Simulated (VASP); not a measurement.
# Si31Au (a cell with a defect) in VASP: further runs, part 2 of 2

VASP 6.6.1. The steps go on from the part before.

### Step 3. Electric field gradients, PBE, collinear spin

Input file INCAR:

```
PREC     = Accurate       # precision mode
ENCUT    = 400            # plane-wave cutoff, eV
EDIFF    = 1E-8           # SCF threshold, eV
ISMEAR   = 0              # smearing method
SIGMA    = 0.01           # smearing width, eV
LREAL    = F              # projectors in reciprocal space
LASPH    = T              # aspherical terms in the spheres
NELM     = 200            # most SCF steps
ALGO     = Normal         # electronic algorithm
ISIF     = 2              # what is computed and relaxed
LWAVE    = F              # write WAVECAR
LCHARG   = F              # write CHGCAR
ISPIN    = 2              # spin polarisation
MAGMOM   = 0.02 0.02 0.02 0.02 0.02 0.02 0.1 0.02 0.02 0.1 0.1 0.02 0.02 0.02 0.02 0.1 0.02 0.01 0.02 0.01 0.01 0.01 0.01 0.01 0.02 0.01 0.01 0.01 0.01 0.01 0.01 0.14 # initial moments
LORBIT   = 11             # projections on sites
NUPDOWN  = 2.0            # fixed moment
LMAXMIX  = 4              # l up to which the mixer works
GGA      = PE             # functional
LEFG     = T            
NELECT   = 134.0        
NBANDS   = 94             # bands
GGA_COMPAT= F
```

Input file KPOINTS:

```
Automatic mesh
0
Gamma
  1 1 1
  0.25 0.25 0.25
```

Input file POSCAR:

```
Si31Au
1.0
   -5.4697269702      5.4697269702      5.4697269702
    5.4697269702     -5.4697269702      5.4697269702
    5.4697269702      5.4697269702     -5.4697269702
Si Au
31 1
Direct
    0.0009032308      0.0009032308      0.2512958384
    0.0009032308      0.2512958384      0.0009032308
   -0.0009032308      0.5000000000      0.7503926075
   -0.0009032308      0.7503926075      0.5000000000
    0.2512958384      0.0009032308      0.0009032308
    0.2496073925      0.2496073925      0.7487041616
    0.2400682447      0.5000000000      0.5000000000
    0.2496073925      0.7487041616      0.2496073925
    0.5000000000     -0.0009032308      0.7503926075
    0.5000000000      0.2400682447      0.5000000000
    0.5000000000      0.5000000000      0.2400682447
    0.5000000000      0.7503926075     -0.0009032308
    0.7503926075     -0.0009032308      0.5000000000
    0.7487041616      0.2496073925      0.2496073925
    0.7503926075      0.5000000000     -0.0009032308
    0.7599317553      0.7599317553      0.7599317553
    0.0000000000      0.0000000000      0.5000000000
   -0.0021888427      0.2477225403      0.2477225403
    0.0000000000      0.5000000000      0.0000000000
    0.0021888427      0.7499113830      0.7499113830
    0.2477225403     -0.0021888427      0.2477225403
    0.2477225403      0.2477225403     -0.0021888427
    0.2500886170      0.5000000000      0.7522774597
    0.2500886170      0.7522774597      0.5000000000
    0.5000000000      0.0000000000      0.0000000000
    0.5000000000      0.2500886170      0.7522774597
    0.5000000000      0.7522774597      0.2500886170
    0.7499113830      0.0021888427      0.7499113830
    0.7522774597      0.2500886170      0.5000000000
    0.7522774597      0.5000000000      0.2500886170
    0.7499113830      0.7499113830      0.0021888427
    0.5000000000      0.5000000000      0.5000000000
```

Potentials or basis: VASP PAW PBE potentials, release 64 (Si, Au).

Started as:

```sh
> cat potpaw_PBE.64/Si/POTCAR potpaw_PBE.64/Au/POTCAR > POTCAR
> mpirun -np 1 vasp_std > vasp.out
```

OUTCAR:

```text
PREC = Accurate
   ENCUT = 400
   EDIFF = 1E-8
   ISMEAR = 0
   LREAL = F
   LASPH = T
   NELM = 200
   ISIF = 2
   ISPIN = 2
   LORBIT = 11
   NUPDOWN = 2.0
   GGA = PE
   NELECT = 134.0

 ion  position               nearest neighbor table
   1  0.001  0.001  0.251-  18 2.36  21 2.36  17 2.36  31 2.37
   2  0.001  0.251  0.001-  18 2.36  22 2.36  19 2.36  28 2.37
   3  0.999  0.500  0.750-  20 2.36  29 2.36  19 2.36  23 2.37
   4  0.999  0.750  0.500-  20 2.36  30 2.36  17 2.36  24 2.37
   5  0.251  0.001  0.001-  21 2.36  22 2.36  25 2.36  20 2.37
   6  0.250  0.250  0.749-  23 2.36  26 2.36  17 2.36  22 2.37
[... 24 lines left out ...]
  31  0.750  0.750  0.002-  12 2.36  15 2.36  16 2.36   1 2.37
  32  0.500  0.500  0.500-   7 2.46  10 2.46  11 2.46  16 2.46

  LATTYP: Found a body centered cubic cell.
 ALAT       =    10.9394539404

  Lattice vectors:

 A1 = (  -5.4697269702,   5.4697269702,   5.4697269702)
 A2 = (   5.4697269702,  -5.4697269702,   5.4697269702)
 A3 = (   5.4697269702,   5.4697269702,  -5.4697269702)

Analysis of symmetry for initial positions (statically):
=====================================================================
 Subroutine PRICEL returns:
 Original cell was already a primitive cell.

[... 501 lines left out ...]
 (convention: |V_zz| > |V_xx| > |V_yy|)
----------------------------------------------------------------------
 ion       V_xx      V_yy      V_zz     asymmetry (V_yy - V_xx)/ V_zz
----------------------------------------------------------------------
   1      -5.359    -3.702     9.061       0.183
   2      -5.359    -3.702     9.061       0.183
   3      -5.359    -3.702     9.061       0.183
   4      -5.359    -3.702     9.061       0.183
   5      -5.359    -3.702     9.061       0.183
   6      -5.359    -3.702     9.061       0.183
[... 24 lines left out ...]
  31      -6.536    -5.487    12.023       0.087
  32       0.001     0.001    -0.002       0.000
----------------------------------------------------------------------

           NMR quadrupolar parameters

 Cq : quadrupolar parameter    Cq=e*Q*V_zz/h
 eta: asymmetry parameters     (V_yy - V_xx)/ V_zz
 Q  : nuclear electric quadrupole moment in mb (millibarn)
----------------------------------------------------------------------
 ion       Cq(MHz)       eta       Q (mb)
----------------------------------------------------------------------
   1       0.022       0.183       1.000
   2       0.022       0.183       1.000
   3       0.022       0.183       1.000
   4       0.022       0.183       1.000
   5       0.022       0.183       1.000
   6       0.022       0.183       1.000
[... 24 lines left out ...]
  31       0.029       0.087       1.000
  32      -0.000       0.000       1.000
----------------------------------------------------------------------

 total charge

# of ion       s       p       d       tot
------------------------------------------
    1        0.742   0.933   0.000   1.675
    2        0.742   0.933   0.000   1.675
    3        0.742   0.933   0.000   1.675
    4        0.742   0.933   0.000   1.675
    5        0.742   0.933   0.000   1.675
    6        0.742   0.933   0.000   1.675
[... 24 lines left out ...]
   31        0.743   0.931   0.000   1.674
   32        0.725   0.437   8.616   9.778
--------------------------------------------------
tot         23.790  29.166   8.616  61.573

 magnetization (x)

# of ion       s       p       d       tot
------------------------------------------
    1        0.001   0.013   0.000   0.014
    2        0.001   0.013   0.000   0.014
    3        0.001   0.013   0.000   0.014
    4        0.001   0.013   0.000   0.014
    5        0.001   0.013   0.000   0.014
    6        0.001   0.013   0.000   0.014
[... 24 lines left out ...]
   31        0.000   0.009   0.000   0.009
   32       -0.004   0.158   0.074   0.228
--------------------------------------------------
tot          0.045   0.772   0.074   0.891
```

Wall time 10 min (1 thread of Intel Xeon 8259CL, shared host); peak memory 0.79 GiB.

Results:

| Property | Result |
| --- | --- |
| Free energy | -173.5615 eV |
| Largest force | 0.031 eV/Å |
| Net moment | 2.00 μB per cell |
| Site moments | Si +0.01, +0.08, +0.02 (each value once); Au +0.23 μB |
| Largest electric field gradient by atom | Si +9.1, +30.7, -7.4, +12.0 (each value once); Au -0.0 V/Å² |
| Valence electrons inside the program's atomic spheres | Si 1.68, 1.64, 1.67 (each value once); Au 9.78 |

Forces in eV/Å, atoms in the order of the input:
```
Si   0.004  0.004 -0.003
Si   0.004 -0.003  0.004
Si   0.004  0.003 -0.004
Si   0.004 -0.004  0.003
Si  -0.003  0.004  0.004
Si  -0.004 -0.004 -0.003
Si   0.018 -0.018 -0.018
Si  -0.004 -0.003 -0.004
Si   0.003  0.004 -0.004
Si  -0.018  0.018 -0.018
Si  -0.018 -0.018  0.018
Si   0.003 -0.004  0.004
Si  -0.004  0.004  0.003
Si  -0.003 -0.004 -0.004
Si  -0.004  0.003  0.004
Si   0.018  0.018  0.018
Si   0.000  0.000  0.000
Si   0.016  0.013  0.013
Si   0.000  0.000  0.000
Si   0.016 -0.013 -0.013
Si   0.013  0.016  0.013
Si   0.013  0.013  0.016
Si  -0.013 -0.016  0.013
Si  -0.013  0.013 -0.016
Si   0.000  0.000  0.000
Si  -0.016 -0.013  0.013
Si  -0.016  0.013 -0.013
Si  -0.013  0.016 -0.013
Si   0.013 -0.013 -0.016
Si   0.013 -0.016 -0.013
Si  -0.013 -0.013  0.016
Au   0.000  0.000  0.000
```

Electric field gradients, principal values (V/Å²):
```csv
atom,least,middle,greatest (by size)
1 Si,-3.702,-5.359,9.061
2 Si,-3.702,-5.359,9.061
3 Si,-3.702,-5.359,9.061
4 Si,-3.702,-5.359,9.061
5 Si,-3.702,-5.359,9.061
6 Si,-3.702,-5.359,9.061
7 Si,-15.345,-15.346,30.692
8 Si,-3.702,-5.359,9.061
9 Si,-3.702,-5.359,9.061
10 Si,-15.345,-15.346,30.692
11 Si,-15.345,-15.346,30.692
12 Si,-3.702,-5.359,9.061
13 Si,-3.702,-5.359,9.061
14 Si,-3.702,-5.359,9.061
15 Si,-3.702,-5.359,9.061
16 Si,-15.346,-15.346,30.691
17 Si,3.708,3.708,-7.416
18 Si,-5.487,-6.536,12.023
19 Si,3.708,3.708,-7.416
20 Si,-5.487,-6.536,12.023
21 Si,-5.487,-6.536,12.023
22 Si,-5.487,-6.536,12.023
23 Si,-5.487,-6.536,12.023
24 Si,-5.487,-6.536,12.023
25 Si,3.708,3.708,-7.416
26 Si,-5.487,-6.536,12.023
27 Si,-5.487,-6.536,12.023
28 Si,-5.487,-6.536,12.023
29 Si,-5.487,-6.536,12.023
30 Si,-5.487,-6.536,12.023
31 Si,-5.487,-6.536,12.023
32 Au,0.001,0.001,-0.002
```

Caveat: the k points lie up to 0.81 Å⁻¹ apart, too coarse for converged energies, forces and pressures; the cell carries a net charge on a neutralising background, which shifts energy and pressure; the moment is held away from its start; without QUAD_EFG the Cq values of the log hold for a quadrupole moment of 1 mb, not for the nuclei; the total moment is fixed, so each spin has its own Fermi level and the state may be an excited one.
